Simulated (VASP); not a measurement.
# TaRu (P4/mmm) in VASP: a series of runs

The runs below take TaRu through single point, with PBEsol.

Everything below comes from runs of VASP 6.6.1. Logs are shortened: lines on timing, memory, paths and dates and some standing lists are left out, and cuts for length are marked.

### 1 The cell of the first run

It takes space group P4/mmm (No. 123, tetragonal). The conventional cell has a = 3.577 Å, b = 3.577 Å, c = 2.529 Å, α = 90.00°, β = 90.00°, γ = 90.00°. Within 3.3 Å of Ta (site symmetry 4/mmm) lie 2 Ta at 2.53 Å and 8 Ru at 2.83 Å. Ru (site symmetry 4/mmm) has 2 Ru at 2.53 Å and 8 Ta at 2.83 Å within 3.3 Å.

### 2 Single point, PBEsol

INCAR

```
SYSTEM = TaRu
PREC = Accurate
ENCUT = 520
EDIFF = 1E-6
ISMEAR = 0
SIGMA = 0.15
LREAL = .FALSE.
LASPH = .TRUE.
NELM = 100
ALGO = Fast
ISIF = 2
LWAVE = .FALSE.
LCHARG = .FALSE.
GGA = PS
NBANDS = 20
```

KPOINTS

```
regular mesh
0
G
  16 16 16
  0 0 0
```

POSCAR

```
TaRu
1.0
    3.5774666364      0.0000000000      0.0000000000
    0.0000000000      3.5774666364      0.0000000000
    0.0000000000      0.0000000000      2.5292689120
Ta Ru
1 1
Direct
    0.5000000000      0.5000000000      0.5000000000
    0.0000000000      0.0000000000      0.0000000000
```

Potentials or basis: VASP PAW PBE potentials, release 64 (Ta_pv, Ru_pv).

Run with:

```bash
cat potpaw_PBE.64/Ta_pv/POTCAR potpaw_PBE.64/Ru_pv/POTCAR > POTCAR
mpirun -np 1 vasp_std > vasp.out
```

OUTCAR:

```text
SYSTEM = TaRu
   PREC = Accurate
   ENCUT = 520
   EDIFF = 1E-6
   ISMEAR = 0
   LREAL = .FALSE.
   LASPH = .TRUE.
   NELM = 100
   ISIF = 2
   GGA = PS

 ion  position               nearest neighbor table
   1  0.500  0.500  0.500-   2 2.83   2 2.83   2 2.83   2 2.83   2 2.83   2 2.83   2 2.83   2 2.83

   2  0.000  0.000  0.000-   1 2.83   1 2.83   1 2.83   1 2.83   1 2.83   1 2.83   1 2.83   1 2.83

  LATTYP: Found a simple tetragonal cell.
 ALAT       =     3.5774666364
 C/A-ratio  =     0.7070000000

  Lattice vectors:

 A1 = (   3.5774666364,   0.0000000000,   0.0000000000)
 A2 = (   0.0000000000,   3.5774666364,   0.0000000000)
 A3 = (   0.0000000000,   0.0000000000,   2.5292689120)

Analysis of symmetry for initial positions (statically):
=====================================================================
 Subroutine PRICEL returns:
 Original cell was already a primitive cell.

 Routine SETGRP: Setting up the symmetry group for a
 simple tetragonal supercell.

 Subroutine GETGRP returns: Found 16 space group operations
 (whereof 16 operations were pure point group operations)
 out of a pool of 16 trial point group operations.

The static configuration has the point symmetry D_4h.

Analysis of symmetry for dynamics (positions and initial velocities):
=====================================================================
 Subroutine PRICEL returns:
 Original cell was already a primitive cell.

 Routine SETGRP: Setting up the symmetry group for a
 simple tetragonal supercell.

 Subroutine GETGRP returns: Found 16 space group operations
 (whereof 16 operations were pure point group operations)
 out of a pool of 16 trial point group operations.

The dynamic configuration has the point symmetry D_4h.

 Subroutine INISYM returns: Found 16 space group operations
 (whereof 16 operations are pure point group operations),
 and found     1 'primitive' translations

----------------------------------------------------------------------------------------

                                     Primitive cell

  volume of cell :      32.3703

  direct lattice vectors                    reciprocal lattice vectors
     3.577466636  0.000000000  0.000000000     0.279527415  0.000000000  0.000000000
     0.000000000  3.577466636  0.000000000     0.000000000  0.279527415  0.000000000
     0.000000000  0.000000000  2.529268912     0.000000000  0.000000000  0.395371166

  length of vectors
     3.577466636  3.577466636  2.529268912     0.279527415  0.279527415  0.395371166

  position of ions in fractional coordinates (direct lattice)
     0.500000000  0.500000000  0.500000000
     0.000000000  0.000000000  0.000000000

  ion indices of the primitive-cell ions
   primitive index   ion index
                 1           1
                 2           2

----------------------------------------------------------------------------------------

 KPOINTS: regular mesh

Automatic generation of k-mesh.
 Grid dimensions read from file:
 generate k-points for:   16   16   16

 Generating k-lattice:

  Cartesian coordinates                     Fractional coordinates (reciprocal lattice)
     0.017470463  0.000000000  0.000000000     0.062500000  0.000000000  0.000000000
     0.000000000  0.017470463  0.000000000     0.000000000  0.062500000  0.000000000
     0.000000000  0.000000000  0.024710698     0.000000000  0.000000000  0.062500000

  Length of vectors
     0.017470463  0.017470463  0.024710698

  Shift w.r.t. Gamma in fractional coordinates (k-lattice)
     0.000000000  0.000000000  0.000000000

 Subroutine IBZKPT returns following result:
 ===========================================

 Found    405 irreducible k-points:

 Following reciprocal coordinates:
            Coordinates               Weight
  0.000000  0.000000  0.000000      1.000000
  0.062500  0.000000  0.000000      4.000000
  0.125000  0.000000  0.000000      4.000000
  0.187500  0.000000  0.000000      4.000000
  0.250000  0.000000  0.000000      4.000000
  0.312500  0.000000  0.000000      4.000000
[... 16 lines left out ...]
  0.437500  0.125000  0.000000      8.000000
  0.500000  0.125000  0.000000      4.000000
 [... further k-points ...]
   k-points           NKPTS =    405   k-points in BZ     NKDIM =    405   number of bands    NBANDS=     20
   number of dos      NEDOS =    301   number of ions     NIONS =      2
   total plane-waves  NPLWV =  15680
   dimension x,y,z NGX =    28 NGY =   28 NGZ =   20
   dimension x,y,z NGXF=    56 NGYF=   56 NGZF=   40
   ions per type =               1   1
   NGX,Y,Z   is equivalent  to a cutoff of  13.01, 13.01, 13.15 a.u.
   NGXF,Y,Z  is equivalent  to a cutoff of  26.02, 26.02, 26.29 a.u.
 SYSTEM =  TaRu
   PREC   = accura    normal or accurate (medium, high low for compatibility)
   ISTART =      0    job   : 0-new  1-cont  2-samecut
   ICHARG =      2    charge: 1-file 2-atom 10-const
   ISPIN  =      1    spin polarized calculation?
   LNONCOLLINEAR =      F non collinear calculations
   LSORBIT =      F    spin-orbit coupling
   LASPH  =      T    aspherical Exc in radial PAW
   ENCUT  =  520.0 eV  38.22 Ry    6.18 a.u.   6.65  6.65  4.70*2*pi/ulx,y,z
   NELM   =    100;   NELMIN=  2; NELMDL= -5     # of ELM steps
   EDIFF  = 0.1E-05   stopping-criterion for ELM
   LREAL  =      F    real-space projection
   EDIFFG = 0.1E-04   stopping-criterion for IOM
   NSW    =      0    number of steps for IOM
   IBRION =     -1    ionic relax: 0-MD 1-quasi-New 2-CG
   NFREE  =      0    steps in history (QN), initial steepest desc. (CG)
   ISIF   =      2    stress and relaxation
   ISYM   =      2    0-nonsym 1-usesym 2-fastsym
   POTIM  = 0.5000    time-step for ionic-motion
   TEBEG  =    0.0;   TEEND  =   0.0 temperature during run
   PSTRESS=    0.0 pullay stress
   NELECT =      25.0000    total number of electrons
   NUPDOWN=      -1.0000    fix difference up-down
   EMIN   =  10.00;   EMAX   =-10.00  energy-range for DOS
   EFERMI =   0.00;   METHOD = LEGACY
   ISMEAR =     0;   SIGMA  =   0.15  broadening in eV -4-tet -1-fermi 0-gaus
   EFERMI_NEDOS =   21; number of points for ismear=-14 and -15
   IALGO  =     68    algorithm
   IMIX   =      4    mixing-type and parameters
     AMIX     =   0.40;   BMIX     =  1.00
     AMIX_MAG =   1.60;   BMIX_MAG =  1.00
  volume/ion in A,a.u.               =      16.19       109.22
  Fermi-wavevector in a.u.,A,eV,Ry     =   1.502010  2.838387 30.695199  2.256033
  Thomas-Fermi vector in A             =   2.613306
   LORBIT       =      0    0 simple, 1 ext, 2 COOP (PROOUT), +10 PAW based schemes
   GGA     = PS    functional components
   LHFCALC =     F    Hartree Fock is set to
   AEXX    =    0.0000 exact exchange contribution
   IVDW    =     0    specifies the selected vdW correction
   LEPSILON=     F    determine dielectric tensor
   LRPA    =     F    only Hartree local field effects (RPA)
 non-spin polarized calculation
 RMM-DIIS sequential band-by-band and
 Gauss-broadening in eV      SIGMA  =   0.15
  energy-cutoff  :      520.00
  volume of cell :       32.37
 maximum number of plane-waves:       889
 NGX is ok and might be reduce to    28
   NGX = 13   NGY = 13   NGZ =  9

 number of electron      25.0000009 magnetization

 Free energy of the ion-electron system (eV)
  ---------------------------------------------------
  ext. energy  EPLUGINS =         0.00000000
  ---------------------------------------------------
  free energy    TOTEN  =       -22.11580057 eV

  energy without entropy =      -22.08444131  energy(sigma->0) =      -22.10012094

 E-fermi :   8.4781     XC(G=0): -13.2039

 val. band max:        8.4768273453   @ k =   0.3750   0.2500   0.5000
 cond. band min:       8.4785861478   @ k =   0.5000   0.4375   0.1250
 fundamental gap:      0.0017588025
 Fermi energy:         8.4781144083

 k-point     1 :       0.0000    0.0000    0.0000
  band No.  band energies     occupation
      1     -34.0160      2.00000
      2     -34.0160      2.00000
      3     -33.5932      2.00000
      4     -25.9837      2.00000
      5     -25.9837      2.00000
      6     -24.7709      2.00000
[... 12 lines left out ...]
     19      14.2054      0.00000
     20      19.3964      0.00000

 k-point     2 :       0.0625    0.0000    0.0000
  band No.  band energies     occupation
      1     -34.0167      2.00000
      2     -34.0156      2.00000
      3     -33.5931      2.00000
      4     -25.9884      2.00000
      5     -25.9845      2.00000
      6     -24.7708      2.00000
[... 12 lines left out ...]
     19      14.8795      0.00000
     20      19.3859      0.00000

 k-point     3 :       0.1250    0.0000    0.0000
  band No.  band energies     occupation
      1     -34.0186      2.00000
      2     -34.0143      2.00000
      3     -33.5929      2.00000
      4     -26.0017      2.00000
      5     -25.9869      2.00000
      6     -24.7708      2.00000
[... 12 lines left out ...]
     19      15.9807      0.00000
     20      19.3843      0.00000

 k-point     4 :       0.1875    0.0000    0.0000
  band No.  band energies     occupation
      1     -34.0214      2.00000
      2     -34.0125      2.00000
      3     -33.5925      2.00000
      4     -26.0217      2.00000
      5     -25.9905      2.00000
      6     -24.7707      2.00000
[... 12 lines left out ...]
     19      17.1372      0.00000
     20      20.4834      0.00000

 k-point     5 :       0.2500    0.0000    0.0000
  band No.  band energies     occupation
      1     -34.0247      2.00000
      2     -34.0103      2.00000
      3     -33.5920      2.00000
      4     -26.0451      2.00000
      5     -25.9948      2.00000
      6     -24.7705      2.00000
[... 12 lines left out ...]
     19      18.3111      0.00000
     20      19.3861      0.00000
[... 353 lines left out ...]
      6     -24.7699      2.00000
[... 12 lines left out ...]
     19      18.4068      0.00000
     20      21.4547      0.00000

 k-point    22 :       0.3750    0.1250    0.0000
  band No.  band energies     occupation
      1     -34.0333      2.00000
      2     -34.0118      2.00000
      3     -33.5910      2.00000
      4     -26.0830      2.00000
      5     -26.0100      2.00000
      6     -24.7697      2.00000
[... 12 lines left out ...]
     19      19.2479      0.00000
     20      21.1200      0.00000

 k-point    23 :       0.4375    0.1250    0.0000
  band No.  band energies     occupation
      1     -34.0352      2.00000
      2     -34.0114      2.00000
      3     -33.5907      2.00000
      4     -26.0941      2.00000
      5     -26.0121      2.00000
      6     -24.7696      2.00000
[... 12 lines left out ...]
     19      19.9015      0.00000
     20      20.8106      0.00000

 k-point    24 :       0.5000    0.1250    0.0000
  band No.  band energies     occupation
      1     -34.0359      2.00000
      2     -34.0112      2.00000
      3     -33.5906      2.00000
      4     -26.0980      2.00000
      5     -26.0128      2.00000
      6     -24.7695      2.00000
[... 12 lines left out ...]
     19      20.2372      0.00000
     20      20.6169      0.00000

 [... further k-points ...]
[... 5 lines left out ...]
  --------------------------------------------------------------------------------------
  -------------------------------------------------------------------------------------
  Total       -2.8069772     -2.8069772      6.5731569      0.0000000      0.0000000      0.0000000
  in kB     -138.9323175   -138.9323175    325.3406975      0.0000000      0.0000000      0.0000000
  external PRESSURE =      15.8253542 kB  Pullay stress =       0.0000000 kB

 VOLUME and BASIS-vectors are now :
 -----------------------------------------------------------------------------
  energy-cutoff  :      520.00
  volume of cell :       32.37
      direct lattice vectors                 reciprocal lattice vectors
     3.577466636  0.000000000  0.000000000     0.279527415  0.000000000  0.000000000
     0.000000000  3.577466636  0.000000000     0.000000000  0.279527415  0.000000000
     0.000000000  0.000000000  2.529268912     0.000000000  0.000000000  0.395371166

 POSITION                                       TOTAL-FORCE (eV/Angst)
 -----------------------------------------------------------------------------------
      1.78873      1.78873      1.26463         0.000000      0.000000      0.000000
      0.00000      0.00000      0.00000         0.000000      0.000000      0.000000
 -----------------------------------------------------------------------------------
    total drift:                                0.000000      0.000000      0.000000

  FREE ENERGIE OF THE ION-ELECTRON SYSTEM (eV)
  ---------------------------------------------------
  free  energy   TOTEN  =       -22.1158005686 eV

  energy  without entropy=      -22.0844413061  energy(sigma->0) =      -22.10012094
```

It took 8.6 min on 1 thread of AMD EPYC 7R13, shared host; peak memory 0.33 GiB.

Results:

| Item | Value |
| --- | --- |
| Free energy | -22.1158 eV |
| Pressure | 1.6 GPa |
| Band gap on the k mesh | zero (an odd number of electrons rules out a gap without spin polarisation) |

Levels at points of the mesh, in eV from the Fermi level:
| k point | band 11 | band 12 | band 13 | band 14 | band 15 | band 16 |
| --- | --- | --- | --- | --- | --- | --- |
| (0.00, 0.00, 0.00) | -1.83 | 0.27 | 0.27 | 2.85 | 4.84 | 5.64 |
| (0.50, 0.00, 0.00) | -2.16 | -0.48 | -0.25 | 0.32 | 0.55 | 2.28 |
| (0.50, 0.50, 0.00) | -0.73 | -0.35 | -0.35 | -0.18 | -0.18 | 2.61 |
| (0.00, 0.00, 0.50) | -2.15 | -1.68 | -1.68 | -1.11 | -0.19 | 2.17 |
| (0.50, 0.00, 0.50) | -0.28 | 2.49 | 2.55 | 2.93 | 2.96 | 3.22 |
| (0.50, 0.50, 0.50) | -1.99 | -0.58 | -0.15 | 0.89 | 3.76 | 4.16 |

Caveat: the stress differs along the axes, from -14 to 33 GPa; the PAW data sets were made with another functional, which shifts forces and pressure a little; spin-orbit coupling is left out, which moves the levels of the heavy elements.

### 3 Single point, PBEsol

INCAR

```
PREC = Accurate
ENCUT = 520
EDIFF = 1E-6
ISMEAR = 0
SIGMA = 0.15
LREAL = False
LASPH = True
NELM = 60
ALGO = Fast
ISIF = 2
LWAVE = False
LCHARG = False
GGA = PS
NBANDS = 20
```

KPOINTS

```
Automatic mesh
0
Gamma
  16 16 16
```

POSCAR

```
TaRu
1.0
    2.8394371510      0.0000000000      0.0000000000
    0.0000000000      2.8394371510      0.0000000000
    0.0000000000      0.0000000000      4.0149641316
Ta Ru
1 1
Direct
    0.5000000000      0.5000000000      0.5000000000
    0.0000000000      0.0000000000      0.0000000000
```

Potentials or basis: VASP PAW PBE potentials, release 64 (Ta_pv, Ru_pv).

Run with:

```bash
cat potpaw_PBE.64/Ta_pv/POTCAR potpaw_PBE.64/Ru_pv/POTCAR > POTCAR
mpirun -np 1 vasp_std > vasp.out
```

Wall time 9.4 min (1 thread of AMD EPYC 7R13, shared host); peak memory 0.33 GiB.

The run converged. Its results:

```yaml
Free_energy: -22.8860 eV
Pressure: -10.8 GPa
Band_gap_on_the_k_mesh: zero (an odd number of electrons rules out a gap without spin polarisation)
```

Stress tensor (GPa, compression positive):
```
 -5.53   0.00   0.00
  0.00  -5.53   0.00
  0.00   0.00 -21.27
```

Levels at points of the mesh, in eV from the Fermi level:
```tsv
k point	band 11	band 12	band 13	band 14	band 15	band 16
(0.00, 0.00, 0.00)	-1.23	-0.73	0.61	1.69	3.46	5.22
(0.50, 0.00, 0.00)	-1.48	-1.07	-0.80	-0.09	1.92	3.64
(0.50, 0.50, 0.00)	1.99	2.47	3.46	3.46	4.53	4.53
(0.00, 0.00, 0.50)	-1.14	-0.40	-0.40	0.76	0.95	2.81
(0.50, 0.00, 0.50)	-1.25	-0.27	1.00	1.15	2.35	3.93
(0.50, 0.50, 0.50)	-1.44	-1.44	-0.39	2.00	2.71	7.58
```

Caveat: the stress differs along the axes, from -21 to -6 GPa; the PAW data sets were made with another functional, which shifts forces and pressure a little; spin-orbit coupling is left out, which moves the levels of the heavy elements.

### 4 Single point, PBEsol

INCAR

```
PREC     = Accurate       # precision mode
ENCUT    = 520            # plane-wave cutoff, eV
EDIFF    = 1E-6           # SCF threshold, eV
ISMEAR   = 0              # smearing method
SIGMA    = 0.15           # smearing width, eV
LREAL    = F              # projectors in reciprocal space
LASPH    = T              # aspherical terms in the spheres
NELM     = 100            # most SCF steps
ALGO     = Fast           # electronic algorithm
ISIF     = 2              # what is computed and relaxed
LWAVE    = F              # write WAVECAR
LCHARG   = F              # write CHGCAR
GGA      = PS             # functional
NBANDS   = 20             # bands
```

KPOINTS

```
regular mesh
0
Gamma
  16 16 16
```

POSCAR

```
TaRu
1.0
    3.3644113408      0.0000000000      0.0000000000
    0.0000000000      3.3644113408      0.0000000000
    0.0000000000      0.0000000000      2.8597496397
Ta Ru
1 1
Direct
    0.5000000000      0.5000000000      0.5000000000
    0.0000000000      0.0000000000      0.0000000000
```

Run with:

```bash
cat potpaw_PBE.64/Ta_pv/POTCAR potpaw_PBE.64/Ru_pv/POTCAR > POTCAR
mpirun -np 1 vasp_std > vasp.out
```

Run time: 11 min. Hardware: 1 thread of AMD EPYC 7R13, shared host; peak memory 0.34 GiB.

It converged, with:

- Free energy: -23.0695 eV
- Pressure: -9.4 GPa
- Band gap on the k mesh: zero (an odd number of electrons rules out a gap without spin polarisation)

Stress tensor (GPa, compression positive):
```
-16.60   0.00   0.00
  0.00 -16.60   0.00
  0.00   0.00   4.93
```

Levels at points of the mesh, in eV from the Fermi level:
```
           k point  band 8  band 9  band 10  band 11  band 12  band 13  band 14  band 15  band 16  band 17
(0.00, 0.00, 0.00)   -5.53   -5.17    -2.81    -1.11    -1.11     0.01     2.30     4.57     4.57     4.59
(0.50, 0.00, 0.00)   -4.52   -3.51    -2.25    -2.12    -0.99    -0.44    -0.06     0.40     1.96     3.34
(0.50, 0.50, 0.00)   -5.29   -2.16    -2.16    -0.80    -0.44     0.15     0.15     0.23     3.45     4.76
(0.00, 0.00, 0.50)   -3.62   -3.01    -2.39    -2.39    -1.31    -1.25    -0.64    -0.64     2.14     3.15
(0.50, 0.00, 0.50)   -5.48   -4.03    -4.00    -0.26     1.44     1.54     1.93     2.38     4.06     4.86
(0.50, 0.50, 0.50)   -3.51   -2.91    -2.91    -2.81    -1.74    -0.23     0.57     3.92     4.55     7.98
```

Caveat: the stress differs along the axes, from -17 to 5 GPa; the PAW data sets were made with another functional, which shifts forces and pressure a little; spin-orbit coupling is left out, which moves the levels of the heavy elements.

(Part 1 of 2 ends here.)
